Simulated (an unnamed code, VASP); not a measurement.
# YSi: VASP beside the unnamed code, part 3 of 3

One calculation is typed for both programs; each brings its own data sets and cutoff. How far apart do they land?  The cell comes out of the VASP series on this material, whose earlier steps may have relaxed, scaled or displaced it; both programs get it as it stands.

VASP 6.6.1 and the unnamed code.

So far. Step 2 (unnamed code: single point, r2SCAN with rVV10): The run ends at a pressure of -0.06 GPa, with forces up to 0.031 eV/Å. Step 5 (VASP: band structure, r2SCAN with rVV10, spin-orbit …): The run ends at a pressure of 0.07 GPa, with forces up to 0.049 eV/Å.

## Step 6: unnamed code: band structure, r2SCAN with rVV10, spin-orbit coupling

Level of this step: the unnamed code beside VASP: Kohn-Sham DFT, plane waves, r2SCAN with rVV10, spin-orbit coupling (unnamed code).

The same cell, functional, mesh and smearing now go to the unnamed code, which takes its cutoff from its data sets.

The cell comes out of the VASP series on this material, whose earlier steps may have relaxed, scaled or displaced it; both programs get it as it stands.

input.yaml

```yaml
crystal:
  lattice:
    - [2.1300801255, -5.26161542, 0.0]
    - [2.1300801255, 5.26161542, 0.0]
    - [0.0, 0.0, 3.8524515209]
  atoms:
    - { symbol: "Y", position: [0.1402724738, 0.8597275262, 0.25] }
    - { symbol: "Y", position: [0.8597275262, 0.1402724738, 0.75] }
    - { symbol: Si, position: [0.4244722322, 0.5755277678, 0.25] }
    - { symbol: Si, position: [0.5755277678, 0.4244722322, 0.75] }
hamiltonian:
  xc: r2scan
  pseudopotentials: { kind: paw_fr }
  dispersion: rvv10
magnetization:
  noncollinear: true
  spin_orbit: true
kpoints:
  mp_grid: { grid: [5, 5, 5] }
  band_path:
    path:
      - [0.0, 0.0, 0.0]
      - [0.11639, 0.11639, 0.0]
      - [0.25218, 0.25218, 0.0]
      - [0.23278, 0.33278, 0.0]
      - [0.09699, 0.43032, 0.0]
      - [0.0, 0.5, 0.0]
      - [0.0, 0.5, 0.23333]
      - [0.0, 0.5, 0.46667]
      - [0.07759, 0.44426, 0.5]
      - [0.21338, 0.34671, 0.5]
      - [0.27157, 0.27157, 0.5]
      - [0.13579, 0.13579, 0.5]
      - [0.0, 0.0, 0.5]
      - [0.0, 0.0, 0.33333]
      - [0.0, 0.0, 0.1]
      - [-0.06667, 0.06667, 0.0]
      - [-0.3, 0.3, 0.0]
      - [-0.5, 0.5, 0.0]
      - [-0.41639, 0.58361, 0.0]
      - [-0.31884, 0.68116, 0.0]
      - [-0.29097, 0.70903, 0.1]
      - [-0.29097, 0.70903, 0.33333]
      - [-0.29097, 0.70903, 0.5]
      - [-0.38852, 0.61148, 0.5]
      - [-0.48606, 0.51394, 0.5]
      - [-0.5, 0.5, 0.36667]
      - [-0.5, 0.5, 0.13333]
      - [-0.03333, 0.03333, 0.5]
      - [-0.26667, 0.26667, 0.5]
      - [-0.5, 0.5, 0.5]
    npoints: 1
scf:
  occupations: { method: gaussian, width: 0.05 }
  n_extra_bands: 16
output:
  forces: true
  stress: true
  eigenvalues: true
```

Started as:

```sh
dft run input.yaml --threads 2 --pin off --max-ram 4608MiB --backend cpu --events-out ev --progress --plain --runs-dir out
```

Numbers of over 12 decimals in the logs are rounded to 6 here.

The program printed:

```text
[...]
non-collinear run that drives no moment, with spin-orbit: no starting moment large enough to seed its density (crystal.atoms[].spin), no starting occupations that ask for one, no magnetisation constraint and no magnetic field, so the semilocal B_xc is pinned to zero
Crystal: 4 atoms, lattice volume = 86.354 Å³
[...]
k-point 1: bands = [... 26 lower, 10.0670, 10.0670, 10.3903, 10.3903, 10.6752, 10.6752, 12.0767, 12.0767, ... 12 higher]
  k-point 2: bands = [... 26 lower, 8.7570, 8.7570, 9.2555, 9.2555, 10.0431, 10.0431, 13.4968, 13.4968, ... 12 higher]
  k-point 26: bands = [... 26 lower, 9.1284, 9.1284, 10.0656, 10.0656, 10.8840, 10.8840, 12.0354, 12.0354, ... 12 higher]
[key lines of the parts left out:]
SCF converged after 8 iterations
Magnetization: |M| = 0.0000 μB,  M = (+0.0000, +0.0000, +0.0000) μB
Free energy (F): -8987.700225 eV
Fermi energy:    10.486266 eV
P = ⅓ Tr σ = 0.0633 GPa (0.633 kbar)
```

Wall time 53 s (2 threads of Arm Neoverse V1, shared host); peak memory 1 GiB.

## Step 7: Comparison

What differs besides the data sets and the points named for the pairs above, as far as they apply: spin-orbit coupling enters by fully relativistic files in the unnamed code and inside the spheres in VASP. Total energies have different zeros and are not compared.

Both answers:

```csv
quantity,unnamed code,VASP,difference
pressure (GPa),0.06,0.07,0.00
```

Forces (eV/Å; atoms numbered as in POSCAR):

```csv
atom,"unnamed code x, y, z","VASP x, y, z"
Y1,"0.000, -0.003, 0.000","0.000, -0.009, 0.000"
Y2,"0.000, 0.003, 0.000","0.000, 0.009, 0.000"
Si3,"0.000, 0.050, 0.000","0.000, 0.049, 0.000"
Si4,"0.000, -0.050, 0.000","0.000, -0.049, 0.000"
```

The forces differ by 2.6 meV/Å r.m.s., which is 12.9 % of the r.m.s. force of 0.02 eV/Å (both taken over all components). Levels from 3 eV below to 2 eV above the Fermi level differ by 5 meV r.m.s. and 15 meV at most; each VASP level is matched to the nearest of the unnamed code, which flatters the figure a little. The unnamed code's pressure holds a Pulay correction of 0.03 GPa; VASP's holds none.

## Step 8: unnamed code: electric field gradients, r2SCAN with rVV10

Field gradients test the density near the nuclei, where the PAW reconstruction matters most.

The cell comes out of the VASP series on this material, whose earlier steps may have relaxed, scaled or displaced it; both programs get it as it stands.

input.yaml

```yaml
crystal:
  lattice:
    - [2.1300801255, -5.26161542, 0.0]
    - [2.1300801255, 5.26161542, 0.0]
    - [0.0, 0.0, 3.8524515209]
  atoms:
    - { symbol: "Y", position: [0.1402724738, 0.8597275262, 0.25] }
    - { symbol: "Y", position: [0.8597275262, 0.1402724738, 0.75] }
    - { symbol: Si, position: [0.4244722322, 0.5755277678, 0.25] }
    - { symbol: Si, position: [0.5755277678, 0.4244722322, 0.75] }
hamiltonian:
  xc: r2scan
  pseudopotentials: { kind: paw }
  dispersion: rvv10
kpoints:
  mp_grid: { grid: [6, 6, 6] }
scf:
  occupations: { method: gaussian, width: 0.05 }
  n_extra_bands: 5
output:
  forces: true
  stress: true
  eigenvalues: true
  efg: {}
```

The program printed:

```text
[...]
Y: output.efg is read without spin–orbit coupling, which moves field gradients at and beside such atoms by some per cent and up to a factor of two; PAW files take it under magnetization.noncollinear and magnetization.spin_orbit
[...]
Crystal: 4 atoms, lattice volume = 86.354 Å³
[...]
k-point 0: bands = [... 11 lower, 8.0526, 8.7002, 9.2626, 10.8977, 11.4033, 12.5276, 13.3368, 13.4414, ... 1 higher]
  k-point 1: bands = [... 11 lower, 7.8387, 8.0350, 10.3417, 10.5156, 10.5766, 12.1105, 12.9743, 13.4376, ... 1 higher]
  k-point 2: bands = [... 11 lower, 8.0685, 8.2573, 9.1148, 9.4312, 10.3893, 12.9157, 13.1811, 13.7268, ... 1 higher]
  k-point 51: bands = [... 11 lower, 6.4810, 8.8140, 8.8140, 10.5995, 10.5995, 12.3642, 12.3642, 12.7974, ... 1 higher]
[key lines of the parts left out:]
SCF converged after 7 iterations
Free energy (F): -8997.436239 eV
Fermi energy:    10.596287 eV
P = ⅓ Tr σ = -0.0125 GPa (-0.125 kbar)
```

Run time: 12 s. Hardware: 2 threads; peak memory 0.77 GiB.

The run ends at a pressure of -0.01 GPa, with forces up to 0.0095 eV/Å.

## Step 9: VASP: electric field gradients, r2SCAN with rVV10

The same cell, functional, mesh and smearing now go to VASP, with its own data sets and cutoff.

INCAR

```
SYSTEM = YSi
PREC = Accurate
ENCUT = 400
EDIFF = 1E-07
NELM = 100
ISMEAR = 0
SIGMA = 0.05
LREAL = .FALSE.
ALGO = Normal
METAGGA = R2SCAN
LUSE_VDW = .TRUE.
IVDW_NL = 2
BPARAM = 11.95
CPARAM = 0.0093
LASPH = .TRUE.
NBANDS = 21
LORBIT = 11
LWAVE = .FALSE.
LCHARG = .FALSE.
KPAR = 4
LEFG = .TRUE.
```

POSCAR

```
YSi
1.0
    2.1300801255     -5.2616154200      0.0000000000
    2.1300801255      5.2616154200      0.0000000000
    0.0000000000      0.0000000000      3.8524515209
Y Si
2 2
Direct
    0.1402724738      0.8597275262      0.2500000000
    0.8597275262      0.1402724738      0.7500000000
    0.4244722322      0.5755277678      0.2500000000
    0.5755277678      0.4244722322      0.7500000000
```

KPOINTS

```
Automatic mesh
0
Gamma
6 6 6
0 0 0
```

The projector-augmented-wave data sets are Y_sv and Si (PBE family, release 64).

Started as:

```sh
mpirun -np 4 vasp_std
```

The program printed:

```text
[... set-up lines as in an earlier step ...]
 entering main loop
       N       E                     dE             d eps       ncg     rms          rms(c)
Total rVV10 correction in eV:      0.5324331    32.7904247
Total rVV10 correction in eV:      0.5324331    32.7904247
Total rVV10 correction in eV:      0.5324331    32.7904247
Total rVV10 correction in eV:      0.5324331    32.7904247
DAV:   1     0.703505324574E+02    0.70351E+02   -0.13005E+04  2184   0.114E+03
DAV:   2    -0.582658381178E+02   -0.12862E+03   -0.12421E+03  2595   0.266E+02
DAV:   3    -0.689824678107E+02   -0.10717E+02   -0.10562E+02  3992   0.481E+01
DAV:   4    -0.694517768362E+02   -0.46931E+00   -0.46652E+00  2891   0.103E+01
DAV:   5    -0.694680456811E+02   -0.16269E-01   -0.16256E-01  3190   0.165E+00    0.419E+01
Total rVV10 correction in eV:      0.5213049    32.7904246
Total rVV10 correction in eV:      0.5213049    32.7904246
Total rVV10 correction in eV:      0.5213049    32.7904246
Total rVV10 correction in eV:      0.5213049    32.7904246
[...]
0.0000000    -0.0000000    -0.0000000   -16.5413369     0.0000000    15.5053071
     0.0000353    -0.0000000    -0.0000000   -16.5413074     0.0000000    15.5052795
     0.0000487    -0.0000000    -0.0000000   -16.5412892     0.0000000    15.5052624
     0.0000670    -0.0000000    -0.0000000   -16.5412588     0.0000000    15.5052339
     0.0000923    -0.0000000    -0.0000000   -16.5412086     0.0000000    15.5051868

ion   4
     0.0000000    -0.0000000    -0.0000000    -0.7558246     0.0000000     0.7106028
     0.0000353    -0.0000000    -0.0000000    -0.7558246     0.0000000     0.7106028
     0.0000487    -0.0000000    -0.0000000    -0.7558246     0.0000000     0.7106028
     0.0000670    -0.0000000    -0.0000000    -0.7558246     0.0000000     0.7106028
     0.0000923    -0.0000000    -0.0000000    -0.7558246     0.0000000     0.7106028

     0.0000000    -0.0000000    -0.0000000   -16.5413369     0.0000000    15.5053071
     0.0000353    -0.0000000    -0.0000000   -16.5413074     0.0000000    15.5052795
     0.0000487    -0.0000000    -0.0000000   -16.5412892     0.0000000    15.5052624
     0.0000670    -0.0000000    -0.0000000   -16.5412588     0.0000000    15.5052339
     0.0000923    -0.0000000    -0.0000000   -16.5412086     0.0000000    15.5051868

   1 F= -.61219243E+02 E0= -.61216651E+02  d E =-.518261E-02
```

From OUTCAR (step 9):

```text
  Total       -0.0045390     -0.0073262     -0.0017306      0.0000000      0.0000000      0.0000000
  in kB       -0.0842148     -0.1359283     -0.0321089      0.0000000      0.0000000      0.0000000
  external PRESSURE =      -0.0840840 kB  Pullay stress =       0.0000000 kB

 POSITION                                       TOTAL-FORCE (eV/Angst)
 -----------------------------------------------------------------------------------
      2.13008      3.78550      0.96311         0.000000      0.002317     -0.000000
      2.13008     -3.78550      2.88934         0.000000     -0.002317      0.000000
      2.13008      0.79480      0.96311         0.000000      0.003112      0.000000
      2.13008     -0.79480      2.88934         0.000000     -0.003112     -0.000000
 -----------------------------------------------------------------------------------
    total drift:                                0.000000     -0.000000     -0.000000

  FREE ENERGIE OF THE ION-ELECTRON SYSTEM (eV)
  ---------------------------------------------------
  free  energy   TOTEN  =       -61.2192427904 eV

  energy  without entropy=      -61.2140601785  energy(sigma->0) =      -61.21665148

[... 1 part as in an earlier step ...]

[... 2 further parts left out ...]
[key lines of the parts left out:]
E-fermi :   5.6273
```

The run ends at a pressure of -0.01 GPa, with forces up to 0.0031 eV/Å.

## Step 10: Side by side

What differs besides the data sets and the points named for the pairs above, as far as they apply: the unnamed code adds the response of the frozen cores to the gradients, VASP leaves it out. Total energies have different zeros and are not compared.

Both answers:

```csv
quantity,unnamed code,VASP,difference
pressure (GPa),-0.01,-0.01,0.00
Vzz at Y1 (V/Å²),-18.3,-16.9,-1.4
Vzz at Y2 (V/Å²),-18.3,-16.9,-1.4
Vzz at Si3 (V/Å²),-27.8,-27.5,-0.3
Vzz at Si4 (V/Å²),-27.8,-27.5,-0.3
```

At this near-relaxed geometry the largest component of a force difference is 7 meV/Å. The unnamed code's pressure holds a Pulay correction of 0.03 GPa; VASP's holds none.

## Step 11: Results

| Quantity | Value |
| --- | --- |
| difference in pressure (single point, r2SCAN with rVV10) | -0.0016 GPa |
| r.m.s. difference of levels near the Fermi level (band structure, r2SCAN with rVV10, spin-orbit coupling) | 5.0 meV |
| difference in Vzz at Y1 (electric field gradients, r2SCAN with rVV10) | -1.4 V/Å² |

What this shows: The r.m.s. difference of levels near the Fermi level is 5.0 meV (band structure, r2SCAN with rVV10, spin-orbit coupling), within the 80 meV picked in this series as the mark of a large difference. How closely two codes agree says nothing of how well the functional describes the real material.

[Lines on the potential files, build, host, timing and source positions are cut from VASP's logs without a mark.]

[Logs are printed without paths, hosts, clocks, repeated set-up lines and the standing remarks that a program may print on its own settings, such as how far it seeks lower states.]

[Hosts, paths, dates, database ids (printed as entryN), source tags and the programs' standing remarks are cut or masked in the printed files.]
